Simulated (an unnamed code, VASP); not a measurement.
# Cross-check of KF (Carobbiite) between VASP and the unnamed code, part 2 of 2

One calculation is typed for both programs; each brings its own data sets. How far apart do they land? The cell is taken from a series of runs on this material, whose earlier steps may have relaxed, scaled, displaced or heated it; both programs get it as it stands.

VASP 6.6.1 and the unnamed code.

So far: The starting structure; the unnamed code: zone-centre phonons, PBE.

## (3) VASP: zone-centre phonons, PBE

Level of this step: PBE; plane waves and PAW (K_sv, F) (VASP).

The same cell, functional and mesh now go to VASP, with its own data sets.

Lines of VASP's logs that name or quote its potential files are left out.

Input file INCAR:

```
SYSTEM = KF
PREC = Accurate
ENCUT = 600
EDIFF = 1E-08
NELM = 120
ISMEAR = 0
SIGMA = 0.01
LREAL = .FALSE.
ALGO = Normal
GGA = PE
NBANDS = 14
LORBIT = 11
LWAVE = .FALSE.
LCHARG = .FALSE.
ISIF = 2
IBRION = 8
LEPSILON = .TRUE.
LASPH = .TRUE.
GGA_COMPAT = .FALSE.
EFERMI = MIDGAP
KPAR = 2
```

Input file POSCAR:

```
KF
1.0
    0.0000000000      2.7548181517      2.7548181517
    2.7548181517      0.0000000000      2.7548181517
    2.7548181517      2.7548181517      0.0000000000
K F
1 1
Direct
    0.0000000000      0.0000000000      0.0000000000
    0.5000000000      0.5000000000      0.5000000000
```

Input file KPOINTS:

```
Automatic mesh
0
Gamma
8 8 8
0 0 0
```

Potentials, in the order of the species: K_sv and F (PBE family, release 64).

Started as:

```bash
$ mpirun -np 2 vasp_std
```

Numbers of over 12 decimals in the logs are rounded to 6 here.

Log:

```text
[banner, memory and clock lines left out]
running    2 mpi-ranks, on    1 nodes
 distrk:  each k-point on    1 cores,    2 groups
 distr:  one band on    1 cores,    1 groups

 POSCAR found type information on POSCAR K F
 POSCAR found :  2 types and       2 ions
 LDA part: xc-table for (Slater+PW92), standard interpolation
 POSCAR, INCAR and KPOINTS ok, starting setup
 FFT: planning ... GRIDC
 FFT: planning ... GRID_SOFT
 FFT: planning ... GRID
 WAVECAR not read
 entering main loop
       N       E                     dE             d eps       ncg     rms          rms(c)
DAV:   1     0.119213047057E+03    0.11921E+03   -0.87240E+03   812   0.122E+03
DAV:   2    -0.426709342895E+01   -0.12348E+03   -0.11272E+03   978   0.307E+02
DAV:   3    -0.941038207467E+01   -0.51433E+01   -0.51190E+01  1058   0.571E+01
DAV:   4    -0.958883623017E+01   -0.17845E+00   -0.17842E+00  1130   0.926E+00
DAV:   5    -0.959023539565E+01   -0.13992E-02   -0.13992E-02  1018   0.927E-01    0.623E+00
DAV:   6    -0.833281514231E+01    0.12574E+01   -0.38845E+00   890   0.150E+01    0.351E+00
DAV:   7    -0.829886134231E+01    0.33954E-01   -0.83092E-02  1020   0.243E+00    0.200E+00
DAV:   8    -0.829272824867E+01    0.61331E-02   -0.60502E-02   920   0.251E+00    0.217E-01
DAV:   9    -0.829447001847E+01   -0.17418E-02   -0.49066E-03  1004   0.578E-01    0.119E-01
DAV:  10    -0.829502569563E+01   -0.55568E-03   -0.63829E-04   980   0.211E-01    0.649E-02
DAV:  11    -0.829519302161E+01   -0.16733E-03   -0.17804E-04   854   0.104E-01    0.180E-02
DAV:  12    -0.829518817142E+01    0.48502E-05   -0.25691E-05   980   0.415E-02    0.466E-03
DAV:  13    -0.829518876981E+01   -0.59839E-06   -0.49053E-06   884   0.185E-02    0.315E-03
DAV:  14    -0.829518868701E+01    0.82795E-07   -0.46762E-07   998   0.632E-03    0.558E-04
DAV:  15    -0.829518867990E+01    0.71147E-08   -0.19611E-08   904   0.131E-03
   1 F= -.82951887E+01 E0= -.82951887E+01  d E =0.000000E+00
 Linear response reoptimize wavefunctions to high precision
DAV:   1    -0.829518867760E+01    0.23001E-08   -0.34288E-09   908   0.525E-04
DAV:   2    -0.829518867755E+01    0.46839E-10   -0.54681E-11   634   0.640E-05
 Linear response G [H, r] |phi>, progress :
  Direction:   1
       N       E                     dE             d eps       ncg     rms
RMM:   1    -0.505496782033E+02   -0.50550E+02    0.33163E+02  1382   0.101E+02
RMM:   2    -0.526875095218E+02   -0.21378E+01   -0.42525E+00  1431   0.174E+01
RMM:   3    -0.529776970400E+02   -0.29019E+00   -0.12088E+00  1810   0.509E+00
RMM:   4    -0.530211982815E+02   -0.43501E-01   -0.22464E-01  1854   0.165E+00
RMM:   5    -0.530314978466E+02   -0.10300E-01   -0.59495E-02  1894   0.749E-01
RMM:   6    -0.530335742132E+02   -0.20764E-02   -0.17966E-02  1850   0.372E-01
RMM:   7    -0.530342320056E+02   -0.65779E-03   -0.60600E-03  1844   0.189E-01
RMM:   8    -0.530344219257E+02   -0.18992E-03    0.12590E-03  1831   0.990E-02
RMM:   9    -0.530344779686E+02   -0.56043E-04   -0.15796E-03  1876   0.471E-02
RMM:  10    -0.530344913778E+02   -0.13409E-04   -0.35086E-03  1814   0.253E-02
RMM:  11    -0.530344965460E+02   -0.51682E-05   -0.93492E-04  1749   0.140E-02
RMM:  12    -0.530344970701E+02   -0.52411E-06   -0.50165E-04  1662   0.803E-03
RMM:  13    -0.530344975120E+02   -0.44187E-06   -0.43006E-04  1625   0.508E-03
RMM:  14    -0.530344981038E+02   -0.59186E-06   -0.65716E-05  1509   0.356E-03
RMM:  15    -0.530344972858E+02    0.81798E-06   -0.30576E-04  1383   0.265E-03
RMM:  16    -0.530344980798E+02   -0.79395E-06   -0.68121E-05  1246   0.210E-03
RMM:  17    -0.530344981963E+02   -0.11647E-06   -0.15508E-05  1159   0.180E-03
RMM:  18    -0.530344982267E+02   -0.30456E-07    0.11172E-05  1054   0.163E-03
RMM:  19    -0.530344982456E+02   -0.18870E-07    0.29727E-07   978   0.153E-03
RMM:  20    -0.530344982615E+02   -0.15930E-07    0.16806E-05   911   0.146E-03
RMM:  21    -0.530344982756E+02   -0.14112E-07    0.24213E-05   885   0.142E-03
RMM:  22    -0.530344982842E+02   -0.85998E-08    0.27316E-05   847   0.139E-03
 Linear response G [H, r] |phi>, progress :
  Direction:   2
       N       E                     dE             d eps       ncg     rms
RMM:   1    -0.493890858004E+02   -0.49389E+02    0.33916E+02  1390   0.101E+02
RMM:   2    -0.511906866178E+02   -0.18016E+01   -0.36212E+00  1413   0.172E+01
RMM:   3    -0.514032102398E+02   -0.21252E+00   -0.97420E-01  1815   0.481E+00
RMM:   4    -0.514344930694E+02   -0.31283E-01   -0.19062E-01  1869   0.151E+00
RMM:   5    -0.514423353150E+02   -0.78422E-02   -0.55305E-02  1919   0.694E-01
RMM:   6    -0.514444498851E+02   -0.21146E-02   -0.20301E-02  1879   0.349E-01
RMM:   7    -0.514450347841E+02   -0.58490E-03   -0.53492E-03  1877   0.174E-01
RMM:   8    -0.514452322022E+02   -0.19742E-03   -0.45098E-03  1850   0.862E-02
RMM:   9    -0.514452739374E+02   -0.41735E-04    0.97931E-04  1895   0.437E-02
[...]
Linear response to external field (no local field effect), progress :
  Direction:   3
       N       E                     dE             d eps       ncg     rms          rms(c)
RMM:   1    -0.106208667401E+00   -0.10621E+00   -0.17169E-01  1767   0.247E+00
RMM:   2    -0.107775640702E+00   -0.15670E-02   -0.15923E-02  1546   0.544E-01
RMM:   3    -0.109108415510E+00   -0.13328E-02   -0.25378E-03  1666   0.181E-01
[...]
RMM:   4    -0.113423293535E+00   -0.35589E-02   -0.45346E-03  3075   0.499E-01    0.116E-01
RMM:   5    -0.117863909248E+00   -0.44406E-02   -0.10744E-03  3389   0.212E-01    0.211E-02
RMM:   6    -0.118265187957E+00   -0.40128E-03   -0.23283E-04  3624   0.697E-02    0.140E-02
RMM:   7    -0.118581269527E+00   -0.31608E-03   -0.36937E-05  3502   0.289E-02    0.343E-03
RMM:   8    -0.118561293086E+00    0.19976E-04   -0.75022E-06  3717   0.117E-02    0.127E-03
RMM:   9    -0.118569929439E+00   -0.86364E-05   -0.51359E-06  3913   0.495E-03    0.990E-04
RMM:  10    -0.118571242570E+00   -0.13131E-05   -0.18568E-06  3780   0.207E-03    0.699E-04
RMM:  11    -0.118574527151E+00   -0.32846E-05   -0.49309E-07  3651   0.104E-03    0.179E-04
RMM:  12    -0.118574200135E+00    0.32702E-06   -0.53137E-08  3563   0.473E-04    0.452E-05
RMM:  13    -0.118574079158E+00    0.12098E-06   -0.34897E-07  3162   0.235E-04    0.276E-05
RMM:  14    -0.118574041860E+00    0.37298E-07    0.10089E-08  2857   0.139E-04    0.229E-05
RMM:  15    -0.118573966141E+00    0.75719E-07   -0.51251E-08  2319   0.970E-05    0.297E-06
 change of polarisation eV/A/(eV/A) component  2 :     0.007     0.214    -0.004
 dielectric tensor                  component  2 :     0.028     1.925    -0.017
 Linear response to external field, progress :
  Direction:   3
       N       E                     dE             d eps       ncg     rms          rms(c)
RMM:   1    -0.115817357152E+00   -0.11582E+00   -0.20591E-01  3633   0.253E+00
RMM:   2    -0.117918095664E+00   -0.21007E-02   -0.17082E-02  3161   0.608E-01    0.650E-01
RMM:   3    -0.109861860500E+00    0.80562E-02   -0.11570E-02  2973   0.704E-01    0.314E-01
RMM:   4    -0.113424349782E+00   -0.35625E-02   -0.45500E-03  3078   0.499E-01    0.116E-01
RMM:   5    -0.117864951312E+00   -0.44406E-02   -0.10670E-03  3386   0.212E-01    0.211E-02
RMM:   6    -0.118267596293E+00   -0.40264E-03   -0.23455E-04  3612   0.697E-02    0.139E-02
RMM:   7    -0.118580252782E+00   -0.31266E-03   -0.36664E-05  3507   0.289E-02    0.341E-03
RMM:   8    -0.118561033760E+00    0.19219E-04   -0.96819E-06  3716   0.117E-02    0.129E-03
RMM:   9    -0.118569743007E+00   -0.87092E-05   -0.35798E-06  3905   0.496E-03    0.101E-03
RMM:  10    -0.118570930107E+00   -0.11871E-05   -0.22287E-06  3799   0.214E-03    0.654E-04
RMM:  11    -0.118574333887E+00   -0.34038E-05   -0.85020E-07  3694   0.106E-03    0.150E-04
RMM:  12    -0.118573866209E+00    0.46768E-06   -0.41296E-07  3574   0.479E-04    0.276E-05
RMM:  13    -0.118573913812E+00   -0.47603E-07   -0.22818E-07  3138   0.235E-04    0.176E-05
RMM:  14    -0.118573974714E+00   -0.60902E-07   -0.84343E-08  2899   0.134E-04    0.192E-05
RMM:  15    -0.118573944022E+00    0.30692E-07   -0.38547E-08  2332   0.881E-05    0.331E-06
 change of polarisation eV/A/(eV/A) component  3 :    -0.001     0.002     0.214
 dielectric tensor                  component  3 :    -0.005     0.011     1.925
 Linear response DOF=           2
 Linear response progress:
  Degree of freedom:   1/  2
       N       E                     dE             d eps       ncg     rms          rms(c)
RMM:   1    -0.303901826806E+00   -0.30390E+00    0.15714E-01  2600   0.356E+00
RMM:   2    -0.305864758484E+00   -0.19629E-02   -0.23839E-02  2943   0.898E-01    0.376E-02
RMM:   3    -0.307753463260E+00   -0.18887E-02   -0.34455E-03  3404   0.290E-01    0.300E-02
RMM:   4    -0.308029565979E+00   -0.27610E-03   -0.37418E-04  3580   0.757E-02    0.277E-02
RMM:   5    -0.308186715556E+00   -0.15715E-03   -0.82129E-05  3387   0.427E-02    0.861E-03
RMM:   6    -0.308174957527E+00    0.11758E-04   -0.19857E-05  3670   0.160E-02    0.131E-03
RMM:   7    -0.308179195174E+00   -0.42376E-05   -0.31967E-06  3756   0.656E-03    0.101E-03
RMM:   8    -0.308176252115E+00    0.29431E-05   -0.64899E-07  3734   0.294E-03    0.208E-04
RMM:   9    -0.308177135032E+00   -0.88292E-06   -0.43166E-06  3834   0.138E-03    0.546E-05
RMM:  10    -0.308176888465E+00    0.24657E-06    0.15027E-06  3951   0.578E-04    0.205E-05
RMM:  11    -0.308177002587E+00   -0.11412E-06   -0.23279E-07  3963   0.273E-04    0.359E-05
RMM:  12    -0.308177063843E+00   -0.61256E-07    0.23861E-07  3876   0.140E-04    0.308E-05
RMM:  13    -0.308177043232E+00    0.20611E-07    0.10683E-07  3855   0.748E-05    0.181E-05
RMM:  14    -0.308176993084E+00    0.50148E-07   -0.88133E-09  3730   0.551E-05    0.379E-06
RMM:  15    -0.308176999427E+00   -0.63429E-08    0.28250E-09  3709   0.407E-05    0.141E-06
 first order change of Fermi-energy  -0.32598E-03
 force on displaced ion       1 direction 1 :  -1.013   0.000   0.000
 Born effective charge ion    1 direction 1 :   1.128   0.000   0.000
 Linear response progress:
  Degree of freedom:   2/  2
       N       E                     dE             d eps       ncg     rms          rms(c)
RMM:   1    -0.535710405344E+00   -0.53571E+00    0.63745E-01  3053   0.402E+00
RMM:   2    -0.533823463830E+00    0.18869E-02   -0.47678E-03  2593   0.533E-01    0.770E-02
RMM:   3    -0.535224635786E+00   -0.14012E-02   -0.59932E-04  2842   0.146E-01    0.442E-02
RMM:   4    -0.537082022347E+00   -0.18574E-02   -0.30350E-04  2695   0.102E-01    0.112E-02
RMM:   5    -0.537130884814E+00   -0.48862E-04   -0.58373E-05  3289   0.274E-02    0.404E-03
RMM:   6    -0.537078298690E+00    0.52586E-04   -0.83573E-06  3396   0.102E-02    0.180E-03
RMM:   7    -0.537068003077E+00    0.10296E-04   -0.14677E-06  3480   0.435E-03    0.514E-04
RMM:   8    -0.537065820174E+00    0.21829E-05   -0.38535E-07  3649   0.175E-03    0.183E-04
RMM:   9    -0.537066913445E+00   -0.10933E-05   -0.39522E-07  3720   0.809E-04    0.855E-05
RMM:  10    -0.537067170514E+00   -0.25707E-06    0.11643E-07  3799   0.401E-04    0.398E-05
RMM:  11    -0.537066962226E+00    0.20829E-06    0.41056E-08  3676   0.234E-04    0.313E-05
RMM:  12    -0.537066922246E+00    0.39979E-07   -0.27244E-09  3652   0.168E-04    0.192E-05
RMM:  13    -0.537066939681E+00   -0.17435E-07   -0.18378E-08  3895   0.131E-04    0.120E-05
RMM:  14    -0.537066956169E+00   -0.16487E-07   -0.31571E-08  3686   0.116E-04    0.417E-06
RMM:  15    -0.537066952879E+00    0.32899E-08   -0.33966E-08  3490   0.109E-04    0.269E-06
 first order change of Fermi-energy   0.17535E-03
 force on displaced ion       2 direction 1 :  -1.029   0.000   0.000
 Born effective charge ion    2 direction 1 :  -1.128   0.000   0.000
 Born effective charges drift removed
 Linear response finished
```

From OUTCAR (step 3):

```text
ion  position               nearest neighbor table
   1  0.000  0.000  0.000-   2 2.75   2 2.75   2 2.75   2 2.75   2 2.75   2 2.75
   2  0.500  0.500  0.500-   1 2.75   1 2.75   1 2.75   1 2.75   1 2.75   1 2.75

  LATTYP: Found a face centered cubic cell.
 ALAT       =     5.5096363034

 Subroutine GETGRP returns: Found 48 space group operations
 (whereof 48 operations were pure point group operations)

The static configuration has the point symmetry O_h .

 Found     29 irreducible k-points:

   k-points           NKPTS =     29   k-points in BZ     NKDIM =     29   number of bands    NBANDS=     14

   dimension x,y,z NGX =    32 NGY =   32 NGZ =   32
   dimension x,y,z NGXF=    64 NGYF=   64 NGZF=   64

   ENCUT  =  600.0 eV  44.10 Ry    6.64 a.u.   7.78  7.78  7.78*2*pi/ulx,y,z

   NELECT =      16.0000    total number of electrons

 k-points in reciprocal lattice and weights: Automatic mesh
   0.00000000  0.00000000  0.00000000       0.002
   0.12500000  0.00000000  0.00000000       0.016
   0.25000000  0.00000000  0.00000000       0.016
   0.37500000  0.00000000  0.00000000       0.016
   0.50000000  0.00000000  0.00000000       0.008
   0.12500000  0.12500000  0.00000000       0.012
   0.25000000  0.12500000  0.00000000       0.047
   0.37500000  0.12500000  0.00000000       0.047
   0.50000000  0.12500000  0.00000000       0.047
[...]
-0.37500000  0.50000000  0.12500000       0.023
  -0.25000000  0.50000000  0.25000000       0.012

 average (electrostatic) potential at core
       1 -36.6424       2 -78.1704

  Total       -0.3395261     -0.3395261     -0.3395261     -0.0000000      0.0000000     -0.0000000
  in kB      -13.0099312    -13.0099312    -13.0099312     -0.0000000      0.0000000     -0.0000000
  external PRESSURE =     -13.0099312 kB  Pullay stress =       0.0000000 kB

  energy-cutoff  :      600.00
  volume of cell :       41.81
      direct lattice vectors                 reciprocal lattice vectors
     0.000000000  2.754818152  2.754818152    -0.181500183  0.181500183  0.181500183
     2.754818152  0.000000000  2.754818152     0.181500183 -0.181500183  0.181500183
     2.754818152  2.754818152  0.000000000     0.181500183  0.181500183 -0.181500183

 POSITION                                       TOTAL-FORCE (eV/Angst)
 -----------------------------------------------------------------------------------
      0.00000      0.00000      0.00000        -0.000000     -0.000000      0.000000
      2.75482      2.75482      2.75482         0.000000      0.000000     -0.000000
 -----------------------------------------------------------------------------------
    total drift:                                0.000000     -0.000000      0.000000

 MACROSCOPIC STATIC DIELECTRIC TENSOR (including local field effects in DFT)
 ------------------------------------------------------
           1.924839    -0.000000    -0.000000
          -0.000000     1.924839     0.000000
          -0.000000    -0.000000     1.924839
 ------------------------------------------------------

 PIEZOELECTRIC TENSOR (including local field effects)  for field in x, y, z        (C/m^2)
          XX          YY          ZZ          XY          YZ          ZX
  --------------------------------------------------------------------------------
  x     0.00000     0.00000     0.00000     0.00000     0.00000     0.00000
  y     0.00000     0.00000     0.00000     0.00000     0.00000     0.00000
  z     0.00000     0.00000     0.00000     0.00000     0.00000     0.00000

 BORN EFFECTIVE CHARGES (including local field effects) (in |e|, cummulative output)
 ---------------------------------------------------------------------------------
 ion    1
    1     1.12775    -0.00000    -0.00000
    2    -0.00000     1.12775    -0.00000
    3    -0.00000     0.00000     1.12775
 ion    2
    1    -1.12775     0.00000     0.00000
    2     0.00000    -1.12775     0.00000
    3     0.00000    -0.00000    -1.12775

 Eigenvectors and eigenvalues of the dynamical matrix
 ----------------------------------------------------

   1 f  =    4.423738 THz    27.795165 2PiTHz  147.560014 cm-1    18.295102 meV
             X         Y         Z           dx          dy          dz
      0.000000  0.000000  0.000000     0.000000    0.568765    0.000000
      2.754818  2.754818  2.754818     0.000000   -0.822500    0.000000

   2 f  =    4.423738 THz    27.795165 2PiTHz  147.560014 cm-1    18.295102 meV
             X         Y         Z           dx          dy          dz
      0.000000  0.000000  0.000000    -0.568765    0.000000    0.000000
      2.754818  2.754818  2.754818     0.822500    0.000000    0.000000

   3 f  =    4.423738 THz    27.795165 2PiTHz  147.560014 cm-1    18.295102 meV
             X         Y         Z           dx          dy          dz
      0.000000  0.000000  0.000000     0.000000    0.000000   -0.568765
      2.754818  2.754818  2.754818     0.000000    0.000000    0.822500

   4 f/i=    0.016604 THz     0.104323 2PiTHz    0.553835 cm-1     0.068667 meV
             X         Y         Z           dx          dy          dz
      0.000000  0.000000  0.000000     0.822500    0.000000    0.000000
      2.754818  2.754818  2.754818     0.568765    0.000000    0.000000

   5 f/i=    0.016604 THz     0.104323 2PiTHz    0.553835 cm-1     0.068667 meV
             X         Y         Z           dx          dy          dz
      0.000000  0.000000  0.000000     0.000000   -0.822500    0.000000
      2.754818  2.754818  2.754818     0.000000   -0.568765    0.000000

   6 f/i=    0.016604 THz     0.104323 2PiTHz    0.553835 cm-1     0.068667 meV
             X         Y         Z           dx          dy          dz
      0.000000  0.000000  0.000000     0.000000    0.000000    0.822500
      2.754818  2.754818  2.754818     0.000000    0.000000    0.568765

 MACROSCOPIC STATIC DIELECTRIC TENSOR IONIC CONTRIBUTION
 ------------------------------------------------------
           5.391245    -0.000000    -0.000000
          -0.000000     5.391245    -0.000000
          -0.000000    -0.000000     5.391245
 ------------------------------------------------------

 ELASTIC MODULI CONTR FROM IONIC RELAXATION (kBar)
 Direction    XX          YY          ZZ          XY          YZ          ZX
 --------------------------------------------------------------------------------
 XX           0.0000      0.0000      0.0000      0.0000      0.0000      0.0000
 YY           0.0000      0.0000      0.0000      0.0000      0.0000      0.0000
 ZZ           0.0000      0.0000      0.0000      0.0000      0.0000      0.0000
 XY           0.0000      0.0000      0.0000      0.0000      0.0000      0.0000
 YZ           0.0000      0.0000      0.0000      0.0000      0.0000      0.0000
 ZX           0.0000      0.0000      0.0000      0.0000      0.0000      0.0000
 --------------------------------------------------------------------------------

 PIEZOELECTRIC TENSOR IONIC CONTR  for field in x, y, z        (C/m^2)
          XX          YY          ZZ          XY          YZ          ZX
  --------------------------------------------------------------------------------
  x     0.00000     0.00000     0.00000     0.00000     0.00000     0.00000
  y     0.00000     0.00000     0.00000     0.00000     0.00000     0.00000
  z     0.00000     0.00000     0.00000     0.00000     0.00000     0.00000
```

## (4) Comparison

Known differences besides the potentials themselves: fixed occupations in the unnamed code, narrow Gaussian smearing in VASP; VASP's run holds the zone centre alone; the cutoff is 420 eV in the unnamed code and 600 eV in VASP. Total energies have different zeros and are not compared.

Both answers:

| quantity | unnamed code | VASP | difference |
| --- | --- | --- | --- |
| ε∞ xx | 1.93 | 1.92 | +0.15 % |
| ε∞ yy | 1.93 | 1.92 | +0.15 % |
| ε∞ zz | 1.93 | 1.92 | +0.15 % |
| Born charge of K1 (mean of the diagonal) (e) | 1.13 | 1.13 | 0.00 |
| Born charge of F2 (mean of the diagonal) (e) | -1.13 | -1.13 | 0.00 |
| optical mode 1 to 3 (cm⁻¹) | 143.1 | 147.6 | -3.03 % |

Modes are paired by rising frequency, not by their patterns, so a pair may set unlike modes beside each other; they are those without the splitting of longitudinal modes.

## (5) Results

```yaml
r_m_s_difference_of_the_optical_zone_centre_modes_each_program_s_sorted_by_frequency_zone_centre_phonons_pbe: 4.5 cm⁻¹
difference_in_optical_mode_1_to_3_zone_centre_phonons_pbe: -3.0 %
```

**Reading.** The r.m.s. difference of the optical zone-centre modes, each program's sorted by frequency is 4.5 cm⁻¹ (zone-centre phonons, PBE). Among the rows given in per cent, the largest difference of the zone-centre phonons, PBE pair is in optical mode 1 to 3, -3.0 %. Such differences can come from data sets, numerical settings and the points named under the comparisons, not from the functional's error against experiment.

[Lines on the potential files, build, host, timing and source positions are cut from VASP's logs without a mark.]

[Logs are printed without paths, hosts, clocks, repeated set-up lines and the standing remarks that a program may print on its own settings, such as how far it seeks lower states.]

[Hosts, paths, dates, database ids (printed as entryN), source tags and the programs' standing remarks are cut or masked in the printed files.]

[VASP runs that did not converge can be left out without a line of their own.]
